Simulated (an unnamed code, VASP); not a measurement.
# H13C9NO2 (ionic liquid ethylpyridinium acetate at 400 K): VASP beside the unnamed code

Aim: how closely do two programs agree when they are given the same cell, functional and k mesh? The cell is taken from a series of runs on this material, whose earlier steps may have relaxed, scaled, displaced or heated it; both programs get it as it stands.

Main program and level: unnamed code; plane waves, with VASP 6.6.1 beside it; r2SCAN with D3(BJ).

## (1) The structure

The cell holds 225 atoms: 81 C, 9 N, 117 H and 18 O. Cell: a = 13.259 Å, b = 13.259 Å, c = 13.259 Å, α = 90.0°, β = 90.0°, γ = 90.0°. As first built, before any earlier steps moved the atoms or strained the cell (in the runner's words): 9 ethylpyridinium, 9 acetate placed at random, at 1.07 g/cm^3; overlaps pushed apart, then 10 ps at 700 K with MMFF94 bonds, angles, torsions, charges and radii (Halgren, J. Comput. Chem. 17, 490 (1996)) in harmonic and 12-6 forms; charges of ions scaled by 0.8. Snapshot after 30 ps at 400 K and fixed volume.

## (2) VASP: single point, r2SCAN with D3(BJ)

With cell and atoms fixed, the geometry can't cause a difference; cores, projectors, grids and the points listed under the comparison can.

Lines of VASP's logs that name or quote its potential files are left out.

INCAR

```
SYSTEM = H13C9NO2
PREC = Accurate
ENCUT = 660
EDIFF = 1E-06
NELM = 120
ISMEAR = 0
SIGMA = 0.01
LREAL = Auto
ALGO = Normal
METAGGA = R2SCAN
IVDW = 12
VDW_S6 = 1
VDW_S8 = 0.78981345
VDW_A1 = 0.49484001
VDW_A2 = 5.73083694
LASPH = .TRUE.
NBANDS = 454
LORBIT = 11
LWAVE = .FALSE.
LCHARG = .FALSE.
ISIF = 2
GGA_COMPAT = .FALSE.
EFERMI = MIDGAP
LMIXTAU = .TRUE.
```

POSCAR

```
H13C9NO2
1.0
   13.2592200000      0.0000000000      0.0000000000
    0.0000000000     13.2592200000      0.0000000000
    0.0000000000      0.0000000000     13.2592200000
C N H O
81 9 117 18
Direct
    0.4578100000      0.2933900000      0.3421000000
    0.4517700000      0.4102500000      0.3423800000
    0.6214000000      0.4876300000      0.2926700000
    0.7012500000      0.5378000000      0.3265500000
    0.7346200000      0.5400700000      0.4252000000
    0.6714000000      0.4968200000      0.4980400000
    0.5887500000      0.4466900000      0.4595700000
    0.4468800000      0.4580300000      0.0389300000
    0.4760400000      0.5703300000      0.0339900000
    0.3862500000      0.6880300000      0.9104000000
    0.2966900000      0.7309900000      0.8783700000
    0.2123500000      0.7227700000      0.9351400000
    0.2108000000      0.6672500000      0.0244200000
    0.2999400000      0.6198100000      0.0487000000
    0.0727600000      0.6280500000      0.6283400000
    0.1070700000      0.5522900000      0.5540000000
    0.9608300000      0.4427900000      0.4967500000
    0.9157800000      0.3491300000      0.4966800000
    0.9535800000      0.2750300000      0.5589200000
    0.0294800000      0.2928300000      0.6268800000
    0.0690700000      0.3940800000      0.6319600000
    0.3974000000      0.9174800000      0.6385200000
    0.4277500000      0.0108600000      0.5797500000
    0.2795300000      0.0165200000      0.4665200000
    0.1992000000      0.0680200000      0.4264900000
    0.1777100000      0.1628000000      0.4632800000
    0.2482900000      0.2151800000      0.5237400000
    0.3253800000      0.1628500000      0.5657100000
    0.3135700000      0.1078500000      0.8429400000
    0.2155400000      0.1432900000      0.8826400000
[... 189 atom lines left out ...]
    0.0383200000      0.4690000000      0.8119000000
    0.0859200000      0.3135800000      0.8460900000
    0.2016500000      0.4104800000      0.3966500000
    0.2160400000      0.3215300000      0.2514600000
    0.6989600000      0.5526000000      0.0805700000
    0.7677600000      0.4143500000      0.0264600000
```

KPOINTS

```
Automatic mesh
0
Gamma
1 1 1
0 0 0
```

Potentials, in the order of the species: C, N, H and O (PBE family, release 64).

On the command line:

```bash
$ export OMP_NUM_THREADS=3
$ mpirun -np 1 vasp_gam
```

Numbers of over 12 decimals in the logs are rounded to 6 here.

Output:

```text
[banner, memory and clock lines left out]
running    1 mpi-ranks, on    1 nodes
[...]
Offloading initialized ...    1 GPUs detected
[...]
|                                                                             |
|               ----> ADVICE to this user running VASP <----                  |
|                                                                             |
|     You enforced a specific xc type in the INCAR file but a different       |
|     [... a line on the potential file left out ...]
|     I HOPE YOU KNOW WHAT YOU ARE DOING!                                     |
|                                                                             |

 LDA part: xc-table for (None), standard interpolation
 POSCAR, INCAR and KPOINTS ok, starting setup
[...]
entering main loop
       N       E                     dE             d eps       ncg     rms          rms(c)
DAV:   1     0.459564460691E+04    0.45956E+04   -0.35429E+05   916   0.149E+03
DAV:   2    -0.111608425369E+04   -0.57117E+04   -0.53781E+04  1138   0.315E+02
DAV:   3    -0.169035139797E+04   -0.57427E+03   -0.56799E+03  1136   0.103E+02
DAV:   4    -0.170380998568E+04   -0.13459E+02   -0.13405E+02  1120   0.172E+01
[...]
DAV:  18    -0.143569022278E+04   -0.63285E-05   -0.72082E-06  1024   0.590E-03    0.424E-03
DAV:  19    -0.143569022536E+04   -0.25788E-05   -0.25274E-06   872   0.389E-03    0.201E-03
DAV:  20    -0.143569022635E+04   -0.99280E-06   -0.10312E-06   752   0.243E-03
   1 F= -.14418558E+04 E0= -.14418558E+04  d E =0.000000E+00
```

Hardware: 1 × NVIDIA H100 80GB HBM3 (shared with other runs) with 1 MPI rank × 3 threads of AMD EPYC 7R13 (Zen 3), shared host.

From OUTCAR (step 2):

```text
  FREE ENERGIE OF THE ION-ELECTRON SYSTEM (eV)
  ---------------------------------------------------
  free  energy   TOTEN  =     -1441.8557639707 eV

  energy  without entropy=    -1441.8557639707  energy(sigma->0) =    -1441.85576397
```

The run ends at a pressure of -0.55 GPa, with forces up to 5.1 eV/Å.

[end of part 1 of 2]

[Lines on the potential files, build, host, timing and source positions are cut from VASP's logs without a mark.]

[Logs are printed without paths, hosts, clocks, repeated set-up lines and the standing remarks that a program may print on its own settings, such as how far it seeks lower states.]

[Hosts, paths, dates, database ids (printed as entryN), source tags and the programs' standing remarks are cut or masked in the printed files.]

[VASP runs that did not converge can be left out without a line of their own.]

[The MMFF94 radii named for the starting cell were scaled by 0.96; in molecules described by MMFF94, hydrogen bound to N, O or S took a small fixed 12-6 site in their place.]
